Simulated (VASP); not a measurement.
# MgH2 (I4_1/acd) in VASP: notebook, part 2 of 2

VASP 6.6.1. Earlier steps stand in the parts before.

### Step 4. Relaxation of cell and atoms, PBEsol

INCAR reads:

```
PREC = Accurate
ENCUT = 600
EDIFF = 1E-6
ISMEAR = 1
SIGMA = 0.15
LREAL = False
LASPH = True
NELM = 100
ALGO = Normal
ISIF = 3
LWAVE = False
LCHARG = False
GGA = PS
IBRION = 2
NSW = 100
EDIFFG = -0.002
```

KPOINTS reads:

```
Automatic mesh
0
Gamma
  8 8 8
```

POSCAR reads:

```
MgH2
1.0
    0.0000000000      0.0000000000     -4.7289545226
    4.7289545226      0.0000000000      0.0000000000
    2.3644772613     -4.7289545226     -2.3644772613
Mg H
4 8
Direct
    0.0000000000      0.0000000000      0.0000000000
    0.5000000000      0.5000000000      0.0000000000
    0.7500000000      0.2500000000      0.5000000000
    0.2500000000      0.7500000000      0.5000000000
    0.4426682337      0.3750000000      0.7500000000
    0.8073317663      0.8750000000      0.7500000000
    0.1250000000      0.6926682337      0.2500000000
    0.6250000000      0.0573317663      0.2500000000
    0.6250000000      0.5573317663      0.2500000000
    0.1250000000      0.1926682337      0.2500000000
    0.3073317663      0.8750000000      0.7500000000
    0.9426682337      0.3750000000      0.7500000000
```

Potentials or basis: VASP PAW PBE potentials, release 64 (Mg, H).

Run with:

```
cat potpaw_PBE.64/Mg/POTCAR potpaw_PBE.64/H/POTCAR > POTCAR
mpirun -np 1 vasp_std > vasp.out
```

OUTCAR:

```text
PREC = Accurate
   ENCUT = 600
   EDIFF = 1E-6
   ISMEAR = 1
   LREAL = False
   LASPH = True
   NELM = 100
   ISIF = 3
   GGA = PS
   IBRION = 2
   NSW = 100
   EDIFFG = -0.002

 ion  position               nearest neighbor table
   1  0.000  0.000  0.000-   7 1.88  11 1.88   8 1.88  12 1.88   9 2.25  10 2.25   5 2.25   6 2.25
                             4 3.34   2 3.34   3 3.34   3 3.34   4 3.34   2 3.34   2 3.34   2 3.34
   2  0.500  0.500  0.000-   5 1.88   6 1.88   9 1.88  10 1.88   7 2.25   8 2.25  11 2.25  12 2.25
                             4 3.34   1 3.34   3 3.34   3 3.34   4 3.34   1 3.34   1 3.34   1 3.34
   3  0.750  0.250  0.500-   5 1.88   9 1.88   6 1.88  10 1.88   7 2.25   8 2.25  11 2.25  12 2.25
                             4 3.34   1 3.34   2 3.34   1 3.34   2 3.34   4 3.34   4 3.34   4 3.34
   4  0.250  0.750  0.500-   7 1.88   8 1.88  11 1.88  12 1.88   9 2.25  10 2.25   5 2.25   6 2.25
                             3 3.34   1 3.34   2 3.34   1 3.34   2 3.34   3 3.34   3 3.34   3 3.34
[... 605 lines left out ...]
      2      -2.7249      2.00000
      3      -1.6607      2.00000
      4      -1.6607      2.00000
      5      -1.3279      2.00000
      6      -1.3279      2.00000
      7      -0.0677      2.00000
      8       1.3245      2.00099
      9       2.4753     -0.00000
     10       3.6285     -0.00000
     11       4.1171     -0.00000
     12       4.7732      0.00000
     13       6.6053      0.00000
     14       6.8185      0.00000
[... 401 lines left out ...]
      2      -3.7481      2.00000
      3      -3.0707      2.00000
      4      -2.1172      2.00000
      5      -1.1579      2.00000
      6      -1.0357      2.00000
      7      -0.5518      2.00000
      8       1.5163      2.06334
      9       3.4745     -0.00000
     10       4.5969     -0.00000
     11       4.6404     -0.00000
     12       5.4046      0.00000
     13       7.1095      0.00000
     14       8.0232      0.00000
     15       8.8182      0.00000

 [... further k-points ...]
[... 5 lines left out ...]
  --------------------------------------------------------------------------------------
  -------------------------------------------------------------------------------------
  Total        0.0183426      0.0048200      0.0183426      0.0000000      0.0000000      0.0000000
  in kB        0.2676380      0.0703291      0.2676380      0.0000000      0.0000000      0.0000000
  external PRESSURE =       0.2018684 kB  Pullay stress =       0.0000000 kB
[... 27 lines left out ...]
  FREE ENERGIE OF THE ION-ELECTRON SYSTEM (eV)
  ---------------------------------------------------
  free  energy   TOTEN  =       -34.6851000494 eV

  energy  without entropy=      -34.6862715961  energy(sigma->0) =      -34.68549056

 reached required accuracy - stopping structural energy minimisation
```

CONTCAR:

```text
MgH2
   1.00000000000000
     0.0000000000000000   -0.0000000000000000   -4.8162224150863802
     4.8162224150863802   -0.0000000000000000   -0.0000000000000000
     2.4081112075431901   -4.7337980208489059   -2.4081112075431901
  Mg              H
     4     8
Direct
     1.0000000000000000    1.0000000000000000    0.0000000000000000
     0.5000000000000000    0.5000000000000000    0.0000000000000000
     0.7500000000000000    0.2500000000000000    0.5000000000000000
     0.2500000000000000    0.7500000000000000    0.5000000000000000
     0.4430761144607040    0.3750000000000000    0.7500000000000000
     0.8069238855392961    0.8750000000000000    0.7500000000000000
     0.1250000000000000    0.6930761144607039    0.2500000000000000
     0.6250000000000000    0.0569238855392960    0.2500000000000000
     0.6250000000000000    0.5569238855392961    0.2500000000000000
     0.1250000000000000    0.1930761144607040    0.2500000000000000
     0.3069238855392960    0.8750000000000000    0.7500000000000000
     0.9430761144607039    0.3750000000000000    0.7500000000000000

  0.00000000E+00  0.00000000E+00  0.00000000E+00
  0.00000000E+00  0.00000000E+00  0.00000000E+00
  0.00000000E+00  0.00000000E+00  0.00000000E+00
  0.00000000E+00  0.00000000E+00  0.00000000E+00
  0.00000000E+00  0.00000000E+00  0.00000000E+00
  0.00000000E+00  0.00000000E+00  0.00000000E+00
  0.00000000E+00  0.00000000E+00  0.00000000E+00
  0.00000000E+00  0.00000000E+00  0.00000000E+00
  0.00000000E+00  0.00000000E+00  0.00000000E+00
  0.00000000E+00  0.00000000E+00  0.00000000E+00
  0.00000000E+00  0.00000000E+00  0.00000000E+00
  0.00000000E+00  0.00000000E+00  0.00000000E+00
```

Run time: 2.9 min. Hardware: 1 thread of Intel Xeon 6975P-C (Granite Rapids), shared host; peak memory 0.34 GiB.

What came out:

```
Free energy                           : -34.6851 eV
Relaxed volume                        : 9.15 Å³/atom
Relaxed cell                          : a = 4.816 Å, b = 4.816 Å, c = 5.832 Å, α = 65.61°, β = 65.61°, γ = 90.00°
Space group after relaxing (to 0.1 Å) : I4_1/acd (No. 142)
Energy gained by relaxing             : 3.1 meV/atom
Ionic steps                           : 9
Pressure after relaxing               : 0.0 GPa
Band gap on the k mesh                : 0.84 eV (least direct gap 1.09 eV)
```

Step by step:
```tsv
step	energy change (eV)	largest force (eV/Å)	pressure (GPa)	volume (Å³)
1	0.0000	0.0511	2.27	105.75
2	-0.0261	0.0214	1.09	107.68
3	-0.0358	0.0122	-0.17	109.94
4	-0.0358	0.0107	-0.12	109.84
5	-0.0363	0.0094	-0.05	109.75
6	-0.0365	0.0080	0.02	109.65
7	-0.0365	0.0073	0.02	109.66
8	-0.0366	0.0043	0.02	109.71
9	-0.0367	0.0012	0.02	109.81
```

Final structure:
```xyz
12
Lattice="0.0000 0.0000 -4.8162 4.8162 0.0000 0.0000 2.4081 -4.7338 -2.4081" Properties=species:S:1:pos:R:3 pbc="T T T"
Mg    4.8162    0.0000   -4.8162
Mg    2.4081    0.0000   -2.4081
Mg    2.4081   -2.3669   -4.8162
Mg    4.8162   -2.3669   -2.4081
H     3.6122   -3.5503   -3.9400
H     6.0203   -3.5503   -5.6924
H     3.9400   -1.1834   -1.2041
H     0.8762   -1.1834   -3.6122
H     3.2843   -1.1834   -3.6122
H     1.5319   -1.1834   -1.2041
H     6.0203   -3.5503   -3.2843
H     3.6122   -3.5503   -6.3481
```

Caveat: the PAW data sets were made with another functional, which shifts forces and pressure a little.

### Step 5. Summary

```csv
task,cell,cutoff (eV),gap on the mesh (eV),pressure (GPa)
single point,"a = 4.729, b = 4.729, c = 5.792 Å, angles 65.9, 65.9, 90.0°, 12 atoms, atomic positions A",520,1.16,4.6
single point,"a = 4.828, b = 4.828, c = 5.843 Å, angles 65.6, 65.6, 90.0°, 12 atoms, atomic positions B",520,0.88,-0.4
relaxation of cell and atoms,"relaxed from a = 4.729, b = 4.729, c = 5.792 Å, angles 65.9, 65.9, 90.0°, 12 atoms, atomic positions C",600,0.84,0.0
```

Alike in all rows: level PBEsol; potentials or basis VASP PAW PBE potentials, release 64 (Mg, H); no spin polarisation; k mesh 8 × 8 × 8; smearing methfessel-paxton 0.15 eV.

Caveats: the PAW data sets were made with another functional, which shifts forces and pressure a little; the cell stands under pressure (at least some runs).

Total energies depend on the potentials used, so only differences within one code and one set of settings carry meaning.
